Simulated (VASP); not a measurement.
# Sn3Bi (Fm-3m) in VASP: single point with r2SCAN

Aim: the single point of Sn3Bi with r2SCAN.

Program: VASP 6.6.1. These are calculated values, not measurements. Logs are shortened: lines on timing, memory, paths and dates and some standing lists are left out, and cuts for length are marked.

**1. The cell of the first run**

The structure is cubic, space group Fm-3m (No. 225). The conventional cell has a = 7.698 Å, b = 7.698 Å, c = 7.698 Å, α = 90.00°, β = 90.00°, γ = 90.00°. Sn (site symmetry m-3m) has 8 Sn at 3.33 Å and 6 Bi at 3.85 Å within 4.4 Å. Sn (site symmetry -43m) has 10 Sn at 3.33 to 3.85 Å and 4 Bi at 3.33 Å within 4.4 Å. Bi (site symmetry m-3m) has 14 Sn at 3.33 to 3.85 Å within 4.4 Å.

**2. Single point, r2SCAN**

The input, POSCAR:

```
Sn3Bi
1.0
    0.0000000000      3.8490170000      3.8490170000
    3.8490170000      0.0000000000      3.8490170000
    3.8490170000      3.8490170000      0.0000000000
Sn Bi
3 1
Direct
    0.0000000000      0.0000000000      0.0000000000
    0.2500000000      0.2500000000      0.2500000000
    0.7500000000      0.7500000000      0.7500000000
    0.5000000000      0.5000000000      0.5000000000
```

The input, INCAR.step1:

```
PREC = Accurate ; ENCUT = 550
ISMEAR = -1 ; SIGMA = 0.05
LREAL = F ; LASPH = T
NELM = 120 ; NBANDS = 36
GGA = PE ; ALGO = Normal
EDIFF = 1E-5 ; LWAVE = T
LCHARG = F ; GGA_COMPAT = F
```

The input, INCAR.step2:

```
PREC = Accurate ; ENCUT = 550
EDIFF = 1E-6 ; ISMEAR = -1
SIGMA = 0.05 ; LREAL = F
LASPH = T ; NELM = 120
ALGO = Normal ; ISIF = 2
LWAVE = F ; LCHARG = F
METAGGA = R2SCAN ; LMIXTAU = T
NBANDS = 36 ; ISTART = 1
GGA_COMPAT = F
```

The input, KPOINTS:

```
regular mesh
0
Gamma
  5 5 5
```

Potentials or basis: VASP PAW PBE potentials, release 64 (Sn_d, Bi_d).

On the command line:

```sh
cat potpaw_PBE.64/Sn_d/POTCAR potpaw_PBE.64/Bi_d/POTCAR > POTCAR
cp INCAR.step1 INCAR
mpirun -np 1 vasp_std > vasp.out
cp INCAR.step2 INCAR
mpirun -np 1 vasp_std > vasp.out
```

OUTCAR:

```text
PREC = Accurate
   ENCUT = 550
   EDIFF = 1E-6
   ISMEAR = -1
   LREAL = F
   LASPH = T
   NELM = 120
   ISIF = 2
   METAGGA = R2SCAN
   ISTART = 1

 ion  position               nearest neighbor table
   1  0.000  0.000  0.000-   3 3.33   3 3.33   3 3.33   2 3.33   3 3.33   2 3.33   2 3.33   2 3.33

   2  0.250  0.250  0.250-   1 3.33   1 3.33   1 3.33   1 3.33   4 3.33   4 3.33   4 3.33   4 3.33

   3  0.750  0.750  0.750-   4 3.33   4 3.33   4 3.33   1 3.33   4 3.33   1 3.33   1 3.33   1 3.33

   4  0.500  0.500  0.500-   2 3.33   2 3.33   2 3.33   2 3.33   3 3.33   3 3.33   3 3.33   3 3.33

  LATTYP: Found a face centered cubic cell.
 ALAT       =     7.6980340000

  Lattice vectors:

 A1 = (   0.0000000000,   3.8490170000,   3.8490170000)
 A2 = (   3.8490170000,   0.0000000000,   3.8490170000)
 A3 = (   3.8490170000,   3.8490170000,   0.0000000000)

Analysis of symmetry for initial positions (statically):
=====================================================================
 Subroutine PRICEL returns:
 Original cell was already a primitive cell.

 Routine SETGRP: Setting up the symmetry group for a
 face centered cubic supercell.

 Subroutine GETGRP returns: Found 48 space group operations
 (whereof 48 operations were pure point group operations)
 out of a pool of 48 trial point group operations.

The static configuration has the point symmetry O_h .

Analysis of symmetry for dynamics (positions and initial velocities):
=====================================================================
 Subroutine PRICEL returns:
 Original cell was already a primitive cell.

 Routine SETGRP: Setting up the symmetry group for a
 face centered cubic supercell.

 Subroutine GETGRP returns: Found 48 space group operations
 (whereof 48 operations were pure point group operations)
 out of a pool of 48 trial point group operations.

The dynamic configuration has the point symmetry O_h .

 Subroutine INISYM returns: Found 48 space group operations
 (whereof 48 operations are pure point group operations),
 and found     1 'primitive' translations

----------------------------------------------------------------------------------------

                                     Primitive cell

  volume of cell :     114.0458

  direct lattice vectors                    reciprocal lattice vectors
     0.000000000  3.849017000  3.849017000    -0.129903297  0.129903297  0.129903297
     3.849017000  0.000000000  3.849017000     0.129903297 -0.129903297  0.129903297
     3.849017000  3.849017000  0.000000000     0.129903297  0.129903297 -0.129903297

  length of vectors
     5.443332043  5.443332043  5.443332043     0.224999111  0.224999111  0.224999111

  position of ions in fractional coordinates (direct lattice)
     0.000000000  0.000000000  0.000000000
     0.250000000  0.250000000  0.250000000
     0.750000000  0.750000000  0.750000000
     0.500000000  0.500000000  0.500000000

  ion indices of the primitive-cell ions
   primitive index   ion index
                 1           1
                 2           2
                 3           3
                 4           4

----------------------------------------------------------------------------------------

 KPOINTS: regular mesh

Automatic generation of k-mesh.
 Grid dimensions read from file:
 generate k-points for:    5    5    5

 Generating k-lattice:

  Cartesian coordinates                     Fractional coordinates (reciprocal lattice)
    -0.025980659  0.025980659  0.025980659     0.200000000  0.000000000  0.000000000
     0.025980659 -0.025980659  0.025980659     0.000000000  0.200000000  0.000000000
     0.025980659  0.025980659 -0.025980659     0.000000000  0.000000000  0.200000000

  Length of vectors
     0.044999822  0.044999822  0.044999822

  Shift w.r.t. Gamma in fractional coordinates (k-lattice)
     0.000000000  0.000000000  0.000000000

 Subroutine IBZKPT returns following result:
 ===========================================

 Found     10 irreducible k-points:

 Following reciprocal coordinates:
            Coordinates               Weight
  0.000000  0.000000  0.000000      1.000000
  0.200000  0.000000  0.000000      8.000000
  0.400000  0.000000  0.000000      8.000000
  0.200000  0.200000  0.000000      6.000000
  0.400000  0.200000  0.000000     24.000000
 -0.400000  0.200000  0.000000     24.000000
 -0.200000  0.200000  0.000000     12.000000
  0.400000  0.400000  0.000000      6.000000
 -0.400000  0.400000  0.000000     12.000000
 -0.400000  0.400000  0.200000     24.000000
   k-points           NKPTS =     10   k-points in BZ     NKDIM =     10   number of bands    NBANDS=     36
   number of dos      NEDOS =    301   number of ions     NIONS =      4
   total plane-waves  NPLWV =  74088
   dimension x,y,z NGX =    42 NGY =   42 NGZ =   42
   dimension x,y,z NGXF=    84 NGYF=   84 NGZF=   84
   ions per type =               3   1
   NGX,Y,Z   is equivalent  to a cutoff of  12.83, 12.83, 12.83 a.u.
   NGXF,Y,Z  is equivalent  to a cutoff of  25.65, 25.65, 25.65 a.u.
 SYSTEM =  unknown system
   PREC   = accura    normal or accurate (medium, high low for compatibility)
   ISTART =      1    job   : 0-new  1-cont  2-samecut
   ICHARG =      0    charge: 1-file 2-atom 10-const
   ISPIN  =      1    spin polarized calculation?
   LNONCOLLINEAR =      F non collinear calculations
   LSORBIT =      F    spin-orbit coupling
   LASPH  =      T    aspherical Exc in radial PAW
   ENCUT  =  550.0 eV  40.42 Ry    6.36 a.u.  10.41 10.41 10.41*2*pi/ulx,y,z
   NELM   =    120;   NELMIN=  2; NELMDL=  0     # of ELM steps
   EDIFF  = 0.1E-05   stopping-criterion for ELM
   LREAL  =      F    real-space projection
   EDIFFG = 0.1E-04   stopping-criterion for IOM
   NSW    =      0    number of steps for IOM
   IBRION =     -1    ionic relax: 0-MD 1-quasi-New 2-CG
   NFREE  =      0    steps in history (QN), initial steepest desc. (CG)
   ISIF   =      2    stress and relaxation
   ISYM   =      2    0-nonsym 1-usesym 2-fastsym
   POTIM  = 0.5000    time-step for ionic-motion
   TEBEG  =    0.0;   TEEND  =   0.0 temperature during run
   PSTRESS=    0.0 pullay stress
   NELECT =      57.0000    total number of electrons
   NUPDOWN=      -1.0000    fix difference up-down
   EMIN   =  10.00;   EMAX   =-10.00  energy-range for DOS
   EFERMI =   0.00;   METHOD = LEGACY
   ISMEAR =    -1;   SIGMA  =   0.05  broadening in eV -4-tet -1-fermi 0-gaus
   EFERMI_NEDOS =   21; number of points for ismear=-14 and -15
   IALGO  =     38    algorithm
   IMIX   =      4    mixing-type and parameters
     AMIX     =   0.40;   BMIX     =  1.00
     AMIX_MAG =   1.60;   BMIX_MAG =  1.00
  volume/ion in A,a.u.               =      28.51       192.40
  Fermi-wavevector in a.u.,A,eV,Ry     =   1.299192  2.455117 22.965266  1.687899
  Thomas-Fermi vector in A             =   2.430472
   LORBIT       =      0    0 simple, 1 ext, 2 COOP (PROOUT), +10 PAW based schemes
   METAGGA = R2SCAN    functional components
   LHFCALC =     F    Hartree Fock is set to
   AEXX    =    0.0000 exact exchange contribution
   IVDW    =     0    specifies the selected vdW correction
   LEPSILON=     F    determine dielectric tensor
   LRPA    =     F    only Hartree local field effects (RPA)
 non-spin polarized calculation
  energy-cutoff  :      550.00
  volume of cell :      114.05
 maximum number of plane-waves:      3383
 NGX is ok and might be reduce to    42
   NGX = 21   NGY = 21   NGZ = 21

 number of electron      56.9999983 magnetization

 Free energy of the ion-electron system (eV)
  ---------------------------------------------------
  ext. energy  EPLUGINS =         0.00000000
  ---------------------------------------------------
  free energy    TOTEN  =      -131.57385171 eV

  energy without entropy =     -131.53859452  energy(sigma->0) =     -131.55622311

 E-fermi :   7.6285     XC(G=0): -11.1344

 val. band max:        7.5949308750   @ k =   0.4000   0.2000   0.0000
 cond. band min:       7.6530922735   @ k =   0.2000   0.0000   0.0000
 fundamental gap:      0.0581613985
 Fermi energy:         7.6285293579

 k-point     1 :       0.0000    0.0000    0.0000
  band No.  band energies     occupation
      1     -15.7569      2.00000
      2     -15.7569      2.00000
      3     -15.7569      2.00000
      4     -15.7435      2.00000
      5     -15.7435      2.00000
      6     -14.3984      2.00000
[... 28 lines left out ...]
     35      11.9855      0.00000
     36      15.3399      0.00000

 k-point     2 :       0.2000    0.0000    0.0000
  band No.  band energies     occupation
      1     -15.7571      2.00000
      2     -15.7571      2.00000
      3     -15.7566      2.00000
      4     -15.7426      2.00000
      5     -15.7426      2.00000
      6     -14.4083      2.00000
[... 28 lines left out ...]
     35      13.1194      0.00000
     36      13.1194      0.00000

 k-point     3 :       0.4000    0.0000    0.0000
  band No.  band energies     occupation
      1     -15.7575      2.00000
      2     -15.7575      2.00000
      3     -15.7560      2.00000
      4     -15.7412      2.00000
      5     -15.7412      2.00000
      6     -14.4198      2.00000
[... 28 lines left out ...]
     35      12.1508      0.00000
     36      12.7317      0.00000
[... 196 lines left out ...]
 k-point     9 :      -0.4000    0.4000    0.0000
  band No.  band energies     occupation
      1     -15.7577      2.00000
      2     -15.7574      2.00000
      3     -15.7562      2.00000
      4     -15.7418      2.00000
      5     -15.7402      2.00000
      6     -14.4214      2.00000
[... 28 lines left out ...]
     35      12.1617      0.00000
     36      13.2874      0.00000

 k-point    10 :      -0.4000    0.4000    0.2000
  band No.  band energies     occupation
      1     -15.7577      2.00000
      2     -15.7571      2.00000
      3     -15.7565      2.00000
      4     -15.7416      2.00000
      5     -15.7404      2.00000
      6     -14.4219      2.00000
[... 28 lines left out ...]
     35      12.7644      0.00000
     36      12.8672      0.00000

------------------------ aborting loop because EDIFF is reached ----------------------------------------

  FORCE on cell =-STRESS in cart. coord.  units (eV):
  Direction    XX          YY          ZZ          XY          YZ          ZX
  --------------------------------------------------------------------------------------
  -------------------------------------------------------------------------------------
  Total       -0.0435541     -0.0435541     -0.0435541      0.0000000     -0.0000000      0.0000000
  in kB       -0.6118709     -0.6118709     -0.6118709      0.0000000     -0.0000000      0.0000000
  external PRESSURE =      -0.6118709 kB  Pullay stress =       0.0000000 kB

 VOLUME and BASIS-vectors are now :
 -----------------------------------------------------------------------------
  energy-cutoff  :      550.00
  volume of cell :      114.05
      direct lattice vectors                 reciprocal lattice vectors
     0.000000000  3.849017000  3.849017000    -0.129903297  0.129903297  0.129903297
     3.849017000  0.000000000  3.849017000     0.129903297 -0.129903297  0.129903297
     3.849017000  3.849017000  0.000000000     0.129903297  0.129903297 -0.129903297

 POSITION                                       TOTAL-FORCE (eV/Angst)
 -----------------------------------------------------------------------------------
      0.00000      0.00000      0.00000        -0.000000      0.000000      0.000000
      1.92451      1.92451      1.92451        -0.000000      0.000000     -0.000000
      5.77353      5.77353      5.77353         0.000000     -0.000000      0.000000
      3.84902      3.84902      3.84902        -0.000000      0.000000      0.000000
 -----------------------------------------------------------------------------------
    total drift:                               -0.000000     -0.000000      0.000000

  FREE ENERGIE OF THE ION-ELECTRON SYSTEM (eV)
  ---------------------------------------------------
  free  energy   TOTEN  =      -131.5738517119 eV

  energy  without entropy=     -131.5385945174  energy(sigma->0) =     -131.55622311
```

Run time: 3.6 min. Hardware: 1 thread of AMD EPYC 7R43 (Zen 3), shared host; peak memory 0.26 GiB.

Results:

```
Free energy            : -131.5739 eV
Pressure               : -0.1 GPa
Band gap on the k mesh : zero (an odd number of electrons rules out a gap without spin polarisation)
```

Caveat: the PAW data sets were made with another functional, which shifts forces and pressure a little; spin-orbit coupling is left out, which moves the levels of the heavy elements.
